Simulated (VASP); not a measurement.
# MnAu2: the relaxed cell at several levels, part 5 of 5

Wanted: equilibrium cells of MnAu2 at many levels, with their cost. The start is a computed cell from the Materials Project.

VASP 6.6.1, plane waves and PAW; the level of theory is named at each step.

Still holding for the runs below: The magnetic order is the lowest of the few collinear ones that converged above; longer or canted patterns were not tried.

So far. Step 9 (Relaxation with r2SCAN): It ends at 16.74 Å³/atom, -0.1 % from the start, with 0.00 GPa left. The conventional cell has a = 3.394 and c = 8.720 Å. The largest moment is 4.11 μB. Step 10 (Relaxation with r2SCAN + rVV10): It ends at 16.53 Å³/atom, -1.3 % from the start, with -0.02 GPa left. The conventional cell has a = 3.374 and c = 8.714 Å. The largest moment is 4.09 μB. Against plain r2SCAN, the dispersion term moves a by -0.6 % and c by -0.1 %.

## 11. Relaxation with AM05

This step: AM05, spin-polarised from a ferromagnetic start; plane waves and PAW (Mn_pv, Au) (VASP 6.6.1).

AM05 is built from the electron gas and the surface model, and does well on lattice constants.

INCAR

```
SYSTEM = MnAu2
PREC = Accurate
ENCUT = 520
EDIFF = 1E-06
NELM = 100
ISMEAR = -1
SIGMA = 0.05
LREAL = .FALSE.
ALGO = Normal
GGA = AM
NBANDS = 28
ISPIN = 2
MAGMOM = 3.75 0.05 0.05
LASPH = .TRUE.
LMAXMIX = 4
LORBIT = 11
LWAVE = .FALSE.
LCHARG = .FALSE.
KPAR = 8
IBRION = 2
NSW = 60
ISIF = 3
EDIFFG = -0.01
```

POSCAR

```
MnAu2
1.0
   -1.6941179184      1.6941179184      4.3776572986
    1.6941179184     -1.6941179184      4.3776572986
    1.6941179184      1.6941179184     -4.3776572986
Mn Au
1 2
Direct
    0.0000000000      0.0000000000      0.0000000000
    0.6603277800      0.6603277800      0.0000000000
    0.3396722200      0.3396722200      0.0000000000
```

KPOINTS

```
Automatic mesh
0
Gamma
9 9 9
0 0 0
```

The projector-augmented-wave data sets are Mn_pv and Au (PBE family, release 64).

The run is started by

```sh
$ mpirun -np 8 vasp_std
```

Log:

```text
[... set-up lines as in an earlier step ...]
 entering main loop
       N       E                     dE             d eps       ncg     rms          rms(c)
DAV:   1     0.297353224269E+03    0.29735E+03   -0.18188E+04  8472   0.134E+03
DAV:   2    -0.661715084205E+01   -0.30397E+03   -0.28547E+03  8516   0.357E+02
DAV:   3    -0.181674530213E+02   -0.11550E+02   -0.11350E+02  9324   0.773E+01
DAV:   4    -0.182921559868E+02   -0.12470E+00   -0.12463E+00  9352   0.778E+00
[...]
DAV:  12    -0.167610032499E+02   -0.15260E-04   -0.16247E-04  9168   0.925E-02    0.370E-02
DAV:  13    -0.167610051562E+02   -0.19063E-05   -0.96375E-06  9172   0.201E-02    0.137E-02
DAV:  14    -0.167610052746E+02   -0.11838E-06   -0.96811E-07  5968   0.840E-03
   1 F= -.16761005E+02 E0= -.16757878E+02  d E =-.167610E+02  mag=     4.0533
[... from here on, the cycles between the ionic steps are left out ...]
   2 F= -.16747732E+02 E0= -.16743203E+02  d E =0.132728E-01  mag=     3.8885
   3 F= -.16811671E+02 E0= -.16807872E+02  d E =-.506658E-01  mag=     3.9982
   4 F= -.16811677E+02 E0= -.16807854E+02  d E =-.506717E-01  mag=     3.9966
   5 F= -.16811639E+02 E0= -.16807791E+02  d E =-.506342E-01  mag=     3.9951
   6 F= -.16811989E+02 E0= -.16808175E+02  d E =-.349532E-03  mag=     3.9953
   7 F= -.16811992E+02 E0= -.16808184E+02  d E =-.352991E-03  mag=     3.9954
   8 F= -.16811990E+02 E0= -.16808273E+02  d E =0.211128E-05  mag=     4.0002
   9 F= -.16812042E+02 E0= -.16808277E+02  d E =-.494703E-04  mag=     3.9977
[...]
reached required accuracy - stopping structural energy minimisation
```

The job ended after 2.9 min (8 MPI ranks of Intel Xeon 6975P-C (Granite Rapids), shared host; peak memory 3.3 GiB).

Parts of OUTCAR (step 11):

```text
  Total       -0.0259149     -0.0259149     -0.0231894      0.0000000      0.0000000      0.0000000
  in kB       -0.8674388     -0.8674388     -0.7762120      0.0000000      0.0000000      0.0000000
  external PRESSURE =      -0.8370299 kB  Pullay stress =       0.0000000 kB

 POSITION                                       TOTAL-FORCE (eV/Angst)
 -----------------------------------------------------------------------------------
      0.00000      0.00000      0.00000         0.000000      0.000000      0.000000
      0.00000      0.00000      5.69903        -0.000000     -0.000000     -0.006423
      0.00000      0.00000      2.92448         0.000000      0.000000      0.006423
 -----------------------------------------------------------------------------------
    total drift:                               -0.000000     -0.000000      0.000000

  FREE ENERGIE OF THE ION-ELECTRON SYSTEM (eV)
  ---------------------------------------------------
  free  energy   TOTEN  =       -16.8120419328 eV

  energy  without entropy=      -16.8045129440  energy(sigma->0) =      -16.80827744

 magnetization (x)
# of ion       s       p       d       tot
------------------------------------------
    1        0.019   0.015   3.752   3.786
    2       -0.032  -0.022   0.098   0.044
    3       -0.032  -0.022   0.098   0.044
--------------------------------------------------
tot         -0.045  -0.030   3.948   3.874

[... 2 parts as in an earlier step ...]

[... 2 further parts left out ...]
[key lines of the parts left out:]
E-fermi :   9.2002
```

It ends at 15.96 Å³/atom, -4.8 % from the start, with -0.08 GPa left. The conventional cell has a = 3.332 and c = 8.624 Å. The largest moment is 3.79 μB.

## 12. Relaxation with optB88-vdW

This step: optB88-vdW, spin-polarised from a ferromagnetic start; plane waves and PAW (Mn_pv, Au) (VASP 6.6.1).

optB88-vdW pairs nonlocal correlation with a B88-type exchange refitted to the binding of molecular dimers.

INCAR: that of step 11 with these lines changed.

```diff
@@ -9,3 +9,8 @@
 ALGO = Normal
-GGA = AM
+GGA = BO
+AGGAC = 0
+LUSE_VDW = .TRUE.
+PARAM1 = 0.1833333333
+PARAM2 = 0.22
+LASPH = .TRUE.
 NBANDS = 28
@@ -13,3 +18,2 @@
 MAGMOM = 3.75 0.05 0.05
-LASPH = .TRUE.
 LMAXMIX = 4
```

POSCAR is that of step 11.

KPOINTS is that of step 11.

The run is started by

```sh
$ mpirun -np 8 vasp_std
```

Log:

```text
[banner, memory and clock lines left out]
running    8 mpi-ranks, on    1 nodes
[...]
[... a notice as in an earlier step ...]

 [... a notice as in an earlier step ...]

 [... a notice as in an earlier step ...]

 LDA part: xc-table for (Slater+PW92), standard interpolation
 POSCAR, INCAR and KPOINTS ok, starting setup
[...]
entering main loop
       N       E                     dE             d eps       ncg     rms          rms(c)
DAV:   1     0.307389796181E+03    0.30739E+03   -0.18244E+04  8464   0.134E+03
DAV:   2     0.352908939308E+01   -0.30386E+03   -0.28534E+03  8512   0.358E+02
DAV:   3    -0.803037952493E+01   -0.11559E+02   -0.11358E+02  9332   0.774E+01
DAV:   4    -0.815654007840E+01   -0.12616E+00   -0.12609E+00  9344   0.783E+00
[...]
DAV:  12    -0.699360115288E+01   -0.28908E-04   -0.15262E-04  9096   0.843E-02    0.371E-02
DAV:  13    -0.699360684130E+01   -0.56884E-05   -0.11805E-05  9168   0.246E-02    0.117E-02
DAV:  14    -0.699360614231E+01    0.69899E-06   -0.12856E-06  6536   0.869E-03
   1 F= -.69936061E+01 E0= -.69898800E+01  d E =-.699361E+01  mag=     4.0281
[... from here on, the cycles between the ionic steps are left out ...]
   2 F= -.69937669E+01 E0= -.69900951E+01  d E =-.160775E-03  mag=     4.0388
   3 F= -.69942769E+01 E0= -.69905866E+01  d E =-.670798E-03  mag=     4.0338
   4 F= -.69942763E+01 E0= -.69905856E+01  d E =-.670197E-03  mag=     4.0338
   5 F= -.69943181E+01 E0= -.69906231E+01  d E =-.417998E-04  mag=     4.0338
 trial-energy change:   -0.000042  1 .order   -0.000043   -0.000068   -0.000017
 step:   1.2126(harm=  1.2126)  dis= 0.00156  next Energy=    -6.994322 (dE=-0.456E-04)
 reached required accuracy - stopping structural energy minimisation
```

Wall time 6.1 min (8 MPI ranks); peak memory 5.9 GiB; 48 min of CPU time.

From OUTCAR (step 12):

```text
  Total        0.0017003      0.0017003      0.0014176      0.0000000      0.0000000      0.0000000
  in kB        0.0539120      0.0539120      0.0449492      0.0000000      0.0000000      0.0000000
  external PRESSURE =       0.0509244 kB  Pullay stress =       0.0000000 kB

 POSITION                                       TOTAL-FORCE (eV/Angst)
 -----------------------------------------------------------------------------------
      0.00000      0.00000      8.76865        -0.000000     -0.000000      0.000000
      0.00000      0.00000      5.78809         0.000000      0.000000     -0.007452
      1.69744      1.69744     -1.40377         0.000000      0.000000      0.007452
 -----------------------------------------------------------------------------------
    total drift:                               -0.000000     -0.000000      0.000000

  FREE ENERGIE OF THE ION-ELECTRON SYSTEM (eV)
  ---------------------------------------------------
  free  energy   TOTEN  =        -6.9943181396 eV

  energy  without entropy=       -6.9869280092  energy(sigma->0) =       -6.99062307

 magnetization (x)
# of ion       s       p       d       tot
------------------------------------------
    1        0.026   0.015   3.801   3.843
    2       -0.035  -0.023   0.095   0.038
    3       -0.035  -0.023   0.095   0.038
--------------------------------------------------
tot         -0.043  -0.030   3.992   3.919

[... 2 parts as in an earlier step ...]

[... 2 further parts left out ...]
[key lines of the parts left out:]
E-fermi :   8.5156
```

It ends at 16.84 Å³/atom, +0.5 % from the start, with 0.01 GPa left. The conventional cell has a = 3.395 and c = 8.769 Å. The largest moment is 3.84 μB.

## 13. The cells as a table

This step: relaxed cells at several levels; plane waves and PAW (VASP 6.6.1).

This step runs nothing: it gathers the runs above.

Lengths are those of the conventional cell; cost is the wall time of each run, as given at its step, times its ranks, without the set-up around it. Results by level, by row:

| level | volume (Å³/atom) | change from the start (%) | a (Å) | c (Å) | largest site moment (μB) | cost (core minutes) |
| --- | --- | --- | --- | --- | --- | --- |
| LDA | 15.5 | -7.4 | 3.309 | 8.494 | 3.597 | 44.8 |
| PBEsol | 16.01 | -4.5 | 3.337 | 8.626 | 3.802 | 20.5 |
| r2SCAN | 16.74 | -0.1 | 3.394 | 8.72 | 4.105 | 64.4 |
| r2SCAN + rVV10 | 16.53 | -1.3 | 3.374 | 8.714 | 4.087 | 99.9 |
| AM05 | 15.96 | -4.8 | 3.332 | 8.624 | 3.786 | 22.8 |
| optB88-vdW | 16.84 | 0.5 | 3.395 | 8.769 | 3.843 | 48.5 |

## 14. Results

```yaml
volume_lda: 15.50 Å³/atom
volume_pbesol: 16.01 Å³/atom
volume_r2scan: 16.74 Å³/atom
volume_r2scan_rvv10: 16.53 Å³/atom
volume_am05: 15.96 Å³/atom
volume_optb88_vdw: 16.84 Å³/atom
```

In words: For MnAu2 the levels give volumes between 15.50 Å³/atom (LDA) and 16.84 Å³/atom (optB88-vdW), a spread of 8.6 %, while the cost of the finished runs spans a factor of 4.9. Of 4 collinear starts at LDA, the lowest ends ferromagnetic. The costs hold the number of ionic steps as well as the price of the functional. SCAN-type functionals tend to overstate the moments of itinerant magnets. Adding rVV10 to r2SCAN changes the volume by -1.2 % (a by -0.6 % and c by -0.1 %). Within 0.02 Å all end in space group I4/mmm; the runs can't lower the symmetry of the start. Only a few collinear orders were tried, on the cell as listed. Spin-orbit coupling is left out. The largest site moment differs between levels, from 3.60 μB (LDA) to 4.11 μB (r2SCAN); larger moments and larger volumes go together in magnets, so the two can't be judged apart. Each is a single relaxation on the plane waves of the start cell, so larger changes of volume carry a basis-set error that was not tested here. Zero-point and thermal expansion are not included.

[Lines on the potential files, build, host, timing and source positions are cut from VASP's logs without a mark.]

[Logs are printed without paths, hosts, clocks, repeated set-up lines and the standing remarks that a program may print on its own settings, such as how far it seeks lower states.]

[Hosts, paths, dates, database ids (printed as entryN), source tags and the programs' standing remarks are cut or masked in the printed files.]

[A measured line is paired with the nearest computed mode of its activity, which favours agreement.]

[In band tables of VASP the shares of atoms and orbitals are scaled to a sum of 1 inside the atoms' spheres.]
